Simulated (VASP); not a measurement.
# GdCu (Pm-3m) in VASP: single point with r2SCAN

Aim: the single point of GdCu with r2SCAN.

Program: VASP 6.6.1. These are calculated values, not measurements. Logs are shortened: lines on timing, memory, paths and dates and some standing lists are left out, and cuts for length are marked.

## 1. The cell of the first run

It takes space group Pm-3m (No. 221, cubic). The conventional cell has a = 3.486 Å, b = 3.486 Å, c = 3.486 Å, α = 90.00°, β = 90.00°, γ = 90.00°. Within 4.0 Å of Gd (site symmetry m-3m) lie 8 Cu at 3.02 Å and 6 Gd at 3.49 Å. Within 4.0 Å of Cu (site symmetry m-3m) lie 8 Gd at 3.02 Å and 6 Cu at 3.49 Å.

## 2. Single point, r2SCAN, collinear spin, ferromagnetic start

Contents of POSCAR:

```
GdCu
1.0
    3.4864332863      0.0000000000      0.0000000000
    0.0000000000      3.4864332863      0.0000000000
    0.0000000000      0.0000000000      3.4864332863
Gd Cu
1 1
Direct
    0.5000000000      0.5000000000      0.5000000000
    0.0000000000      0.0000000000      0.0000000000
```

Contents of INCAR.step1:

```
PREC     = Accurate       # precision mode
ENCUT    = 520            # plane-wave cutoff, eV
ISMEAR   = -1             # smearing method
SIGMA    = 0.05           # smearing width, eV
LREAL    = False          # projectors in reciprocal space
LASPH    = True           # aspherical terms in the spheres
NELM     = 150            # most SCF steps
ISPIN    = 2              # spin polarisation
MAGMOM   = 7 0            # initial moments
LMAXMIX  = 6              # l up to which the mixer works
NBANDS   = 26             # bands
GGA      = PE             # functional
ALGO     = Normal         # electronic algorithm
EDIFF    = 1E-4           # SCF threshold, eV
LWAVE    = True           # write WAVECAR
LCHARG   = False          # write CHGCAR
```

Contents of INCAR.step2:

```
PREC     = Accurate       # precision mode
ENCUT    = 520            # plane-wave cutoff, eV
EDIFF    = 1E-6           # SCF threshold, eV
ISMEAR   = -1             # smearing method
SIGMA    = 0.05           # smearing width, eV
LREAL    = False          # projectors in reciprocal space
LASPH    = True           # aspherical terms in the spheres
NELM     = 150            # most SCF steps
ALGO     = Normal         # electronic algorithm
ISIF     = 2              # what is computed and relaxed
LWAVE    = False          # write WAVECAR
LCHARG   = True           # write CHGCAR
ISPIN    = 2              # spin polarisation
MAGMOM   = 7 0            # initial moments
LORBIT   = 11             # projections on sites
LMAXMIX  = 6              # l up to which the mixer works
METAGGA  = R2SCAN         # meta-GGA
LMIXTAU  = True         
LELF     = True           # ELF
LVHAR    = True         
NBANDS   = 26             # bands
ISTART   = 1
```

Contents of KPOINTS:

```
regular mesh
0
Gamma
  9 9 9
```

Potentials or basis: VASP PAW PBE potentials, release 64 (Gd, Cu).

On the command line:

```console
$ cat potpaw_PBE.64/Gd/POTCAR potpaw_PBE.64/Cu/POTCAR > POTCAR
$ cp INCAR.step1 INCAR
$ mpirun -np 1 vasp_std > vasp.out
$ cp INCAR.step2 INCAR
$ mpirun -np 1 vasp_std > vasp.out
```

OUTCAR:

```text
PREC = Accurate
   ENCUT = 520
   EDIFF = 1E-6
   ISMEAR = -1
   LREAL = False
   LASPH = True
   NELM = 150
   ISIF = 2
   ISPIN = 2
   LORBIT = 11
   METAGGA = R2SCAN
   ISTART = 1

 ion  position               nearest neighbor table
   1  0.500  0.500  0.500-   2 3.02   2 3.02   2 3.02   2 3.02   2 3.02   2 3.02   2 3.02   2 3.02

   2  0.000  0.000  0.000-   1 3.02   1 3.02   1 3.02   1 3.02   1 3.02   1 3.02   1 3.02   1 3.02

  LATTYP: Found a simple cubic cell.
 ALAT       =     3.4864332863

  Lattice vectors:

 A1 = (   3.4864332863,   0.0000000000,   0.0000000000)
 A2 = (   0.0000000000,   3.4864332863,   0.0000000000)
 A3 = (   0.0000000000,   0.0000000000,   3.4864332863)

Analysis of symmetry for initial positions (statically):
=====================================================================
 Subroutine PRICEL returns:
 Original cell was already a primitive cell.

 Routine SETGRP: Setting up the symmetry group for a
 simple cubic supercell.

 Subroutine GETGRP returns: Found 48 space group operations
 (whereof 48 operations were pure point group operations)
 out of a pool of 48 trial point group operations.

The static configuration has the point symmetry O_h .

Analysis of symmetry for dynamics (positions and initial velocities):
=====================================================================
 Subroutine PRICEL returns:
 Original cell was already a primitive cell.

 Routine SETGRP: Setting up the symmetry group for a
 simple cubic supercell.

 Subroutine GETGRP returns: Found 48 space group operations
 (whereof 48 operations were pure point group operations)
 out of a pool of 48 trial point group operations.

The dynamic configuration has the point symmetry O_h .

Analysis of structural, dynamic, and magnetic symmetry:
=====================================================================
 Subroutine PRICEL returns:
 Original cell was already a primitive cell.

 Routine SETGRP: Setting up the symmetry group for a
 simple cubic supercell.

 Subroutine GETGRP returns: Found 48 space group operations
 (whereof 48 operations were pure point group operations)
 out of a pool of 48 trial point group operations.

The overall configuration has the point symmetry O_h .

 Subroutine INISYM returns: Found 48 space group operations
 (whereof 48 operations are pure point group operations),
 and found     1 'primitive' translations

----------------------------------------------------------------------------------------

                                     Primitive cell

  volume of cell :      42.3784

  direct lattice vectors                    reciprocal lattice vectors
     3.486433286  0.000000000  0.000000000     0.286826082  0.000000000  0.000000000
     0.000000000  3.486433286  0.000000000     0.000000000  0.286826082  0.000000000
     0.000000000  0.000000000  3.486433286     0.000000000  0.000000000  0.286826082

  length of vectors
     3.486433286  3.486433286  3.486433286     0.286826082  0.286826082  0.286826082

  position of ions in fractional coordinates (direct lattice)
     0.500000000  0.500000000  0.500000000
     0.000000000  0.000000000  0.000000000

  ion indices of the primitive-cell ions
   primitive index   ion index
                 1           1
                 2           2

----------------------------------------------------------------------------------------

 KPOINTS: regular mesh

Automatic generation of k-mesh.
 Grid dimensions read from file:
 generate k-points for:    9    9    9

 Generating k-lattice:

  Cartesian coordinates                     Fractional coordinates (reciprocal lattice)
     0.031869565  0.000000000  0.000000000     0.111111111  0.000000000  0.000000000
     0.000000000  0.031869565  0.000000000     0.000000000  0.111111111  0.000000000
     0.000000000  0.000000000  0.031869565     0.000000000  0.000000000  0.111111111

  Length of vectors
     0.031869565  0.031869565  0.031869565

  Shift w.r.t. Gamma in fractional coordinates (k-lattice)
     0.000000000  0.000000000  0.000000000

 Subroutine IBZKPT returns following result:
 ===========================================

 Found     35 irreducible k-points:

 Following reciprocal coordinates:
            Coordinates               Weight
  0.000000  0.000000  0.000000      1.000000
  0.111111  0.000000  0.000000      6.000000
  0.222222  0.000000  0.000000      6.000000
  0.333333  0.000000  0.000000      6.000000
  0.444444  0.000000  0.000000      6.000000
  0.111111  0.111111  0.000000     12.000000
[... 16 lines left out ...]
  0.333333  0.333333  0.111111     24.000000
  0.444444  0.333333  0.111111     48.000000
 [... further k-points ...]
   k-points           NKPTS =     35   k-points in BZ     NKDIM =     35   number of bands    NBANDS=     26
   number of dos      NEDOS =    301   number of ions     NIONS =      2
   total plane-waves  NPLWV =  21952
   dimension x,y,z NGX =    28 NGY =   28 NGZ =   28
   dimension x,y,z NGXF=    56 NGYF=   56 NGZF=   56
   ions per type =               1   1
   NGX,Y,Z   is equivalent  to a cutoff of  13.35, 13.35, 13.35 a.u.
   NGXF,Y,Z  is equivalent  to a cutoff of  26.70, 26.70, 26.70 a.u.
 SYSTEM =  unknown system
   PREC   = accura    normal or accurate (medium, high low for compatibility)
   ISTART =      1    job   : 0-new  1-cont  2-samecut
   ICHARG =      0    charge: 1-file 2-atom 10-const
   ISPIN  =      2    spin polarized calculation?
   LNONCOLLINEAR =      F non collinear calculations
   LSORBIT =      F    spin-orbit coupling
   LASPH  =      T    aspherical Exc in radial PAW
   ENCUT  =  520.0 eV  38.22 Ry    6.18 a.u.   6.48  6.48  6.48*2*pi/ulx,y,z
   NELM   =    150;   NELMIN=  2; NELMDL=  0     # of ELM steps
   EDIFF  = 0.1E-05   stopping-criterion for ELM
   LREAL  =      F    real-space projection
   EDIFFG = 0.1E-04   stopping-criterion for IOM
   NSW    =      0    number of steps for IOM
   IBRION =     -1    ionic relax: 0-MD 1-quasi-New 2-CG
   NFREE  =      0    steps in history (QN), initial steepest desc. (CG)
   ISIF   =      2    stress and relaxation
   ISYM   =      2    0-nonsym 1-usesym 2-fastsym
   POTIM  = 0.5000    time-step for ionic-motion
   TEBEG  =    0.0;   TEEND  =   0.0 temperature during run
   PSTRESS=    0.0 pullay stress
   NELECT =      29.0000    total number of electrons
   NUPDOWN=      -1.0000    fix difference up-down
   EMIN   =  10.00;   EMAX   =-10.00  energy-range for DOS
   EFERMI =   0.00;   METHOD = LEGACY
   ISMEAR =    -1;   SIGMA  =   0.05  broadening in eV -4-tet -1-fermi 0-gaus
   EFERMI_NEDOS =   21; number of points for ismear=-14 and -15
   IALGO  =     38    algorithm
   IMIX   =      4    mixing-type and parameters
     AMIX     =   0.40;   BMIX     =  1.00
     AMIX_MAG =   1.60;   BMIX_MAG =  1.00
  volume/ion in A,a.u.               =      21.19       142.99
  Fermi-wavevector in a.u.,A,eV,Ry     =   1.442645  2.726204 28.316779  2.081225
  Thomas-Fermi vector in A             =   2.561142
   LORBIT       =     11    0 simple, 1 ext, 2 COOP (PROOUT), +10 PAW based schemes
   METAGGA = R2SCAN    functional components
   LHFCALC =     F    Hartree Fock is set to
   AEXX    =    0.0000 exact exchange contribution
   IVDW    =     0    specifies the selected vdW correction
   LEPSILON=     F    determine dielectric tensor
   LRPA    =     F    only Hartree local field effects (RPA)
 spin polarized calculation
  energy-cutoff  :      520.00
  volume of cell :       42.38
 maximum number of plane-waves:      1189
 NGX is ok and might be reduce to    28
   NGX = 13   NGY = 13   NGZ = 13

 number of electron      29.0000016 magnetization       7.1762414

 Free energy of the ion-electron system (eV)
  ---------------------------------------------------
  ext. energy  EPLUGINS =         0.00000000
  ---------------------------------------------------
  free energy    TOTEN  =       -52.21140319 eV

  energy without entropy =      -52.20069120  energy(sigma->0) =      -52.20604720

 E-fermi :   4.5658     XC(G=0): -11.8440

 val. band max:        4.5547447165   @ k =   0.4444   0.2222   0.2222
 cond. band min:       4.5939613121   @ k =   0.4444   0.0000   0.0000
 fundamental gap:      0.0392165955
 Fermi energy:         4.5658080540

 spin component 1

 k-point     1 :       0.0000    0.0000    0.0000
  band No.  band energies     occupation
      1     -42.5670      1.00000
      2     -19.0198      1.00000
      3     -19.0198      1.00000
      4     -19.0198      1.00000
      5      -2.3766      1.00000
      6      -1.0110      1.00000
[... 18 lines left out ...]
     25      11.0360      0.00000
     26      16.5690      0.00000
[... 644 lines left out ...]
      4     -18.9950      1.00000
      5      -1.0617      1.00000
      6      -1.0441      1.00000
[... 18 lines left out ...]
     25      13.7867      0.00000
     26      15.4510      0.00000

 [... further k-points ...]

 spin component 2

 k-point     1 :       0.0000    0.0000    0.0000
  band No.  band energies     occupation
      1     -38.8081      1.00000
      2     -16.3988      1.00000
      3     -16.3988      1.00000
      4     -16.3988      1.00000
      5      -1.9499      1.00000
      6       0.8272      1.00000
[... 18 lines left out ...]
     25      11.6937      0.00000
     26      17.6303      0.00000
[... 644 lines left out ...]
      4     -16.3629      1.00000
      5       0.5612      1.00000
      6       1.0432      1.00000
[... 18 lines left out ...]
     25      15.0340      0.00000
     26      16.3658      0.00000

 [... further k-points ...]

------------------------ aborting loop because EDIFF is reached ----------------------------------------

  FORCE on cell =-STRESS in cart. coord.  units (eV):
  Direction    XX          YY          ZZ          XY          YZ          ZX
  --------------------------------------------------------------------------------------
  -------------------------------------------------------------------------------------
  Total       -0.0142095     -0.0142095     -0.0142095      0.0000000     -0.0000000     -0.0000000
  in kB       -0.5372118     -0.5372118     -0.5372118      0.0000000     -0.0000000     -0.0000000
  external PRESSURE =      -0.5372118 kB  Pullay stress =       0.0000000 kB

 VOLUME and BASIS-vectors are now :
 -----------------------------------------------------------------------------
  energy-cutoff  :      520.00
  volume of cell :       42.38
      direct lattice vectors                 reciprocal lattice vectors
     3.486433286  0.000000000  0.000000000     0.286826082  0.000000000  0.000000000
     0.000000000  3.486433286  0.000000000     0.000000000  0.286826082  0.000000000
     0.000000000  0.000000000  3.486433286     0.000000000  0.000000000  0.286826082

 POSITION                                       TOTAL-FORCE (eV/Angst)
 -----------------------------------------------------------------------------------
      1.74322      1.74322      1.74322         0.000000      0.000000      0.000000
      0.00000      0.00000      0.00000         0.000000      0.000000      0.000000
 -----------------------------------------------------------------------------------
    total drift:                               -0.000000      0.000000      0.000000

  FREE ENERGIE OF THE ION-ELECTRON SYSTEM (eV)
  ---------------------------------------------------
  free  energy   TOTEN  =       -52.2114031931 eV

  energy  without entropy=      -52.2006912016  energy(sigma->0) =      -52.20604720

 total charge

# of ion       s       p       d       f       tot
--------------------------------------------------
    1        2.069   5.625   0.544   6.964  15.202
    2        0.558   0.311   9.132   0.000  10.001
--------------------------------------------------
tot          2.627   5.936   9.676   6.964  25.203

 magnetization (x)

# of ion       s       p       d       f       tot
--------------------------------------------------
    1        0.000  -0.125   0.098   6.862   6.836
    2       -0.021   0.008  -0.015   0.000  -0.028
--------------------------------------------------
tot         -0.021  -0.116   0.083   6.862   6.808
```

It took 6.9 min on 1 thread of Intel Xeon 8259CL, shared host; peak memory 0.24 GiB.

Results:

```
Free energy                                           : -52.2114 eV
Pressure                                              : -0.1 GPa
Net moment                                            : 7.18 μB per cell
Site moments                                          : Gd +6.84; Cu -0.03 μB
Valence electrons inside the program's atomic spheres : Gd 15.20; Cu 10.00
```

Levels at points of the mesh, in eV from the Fermi level:
Spin up:
```tsv
k point	band 14	band 15	band 16	band 17	band 18	band 19	band 20	band 21	band 22	band 23
(0.00, 0.00, 0.00)	-3.84	-3.01	-3.01	-3.01	0.17	0.17	4.87	4.87	4.87	6.47
```
Spin down:
```csv
k point,band 8,band 9,band 10,band 11,band 12,band 13,band 14,band 15
"(0.00, 0.00, 0.00)",-3.03,-3.03,-3.03,1.03,1.03,1.48,1.48,1.48
```

Caveat: the PAW data sets were made with another functional, which shifts forces and pressure a little; spin-orbit coupling is left out, which moves the levels of the heavy elements; semilocal functionals describe open f shells poorly, which spoils levels, moments and volumes.
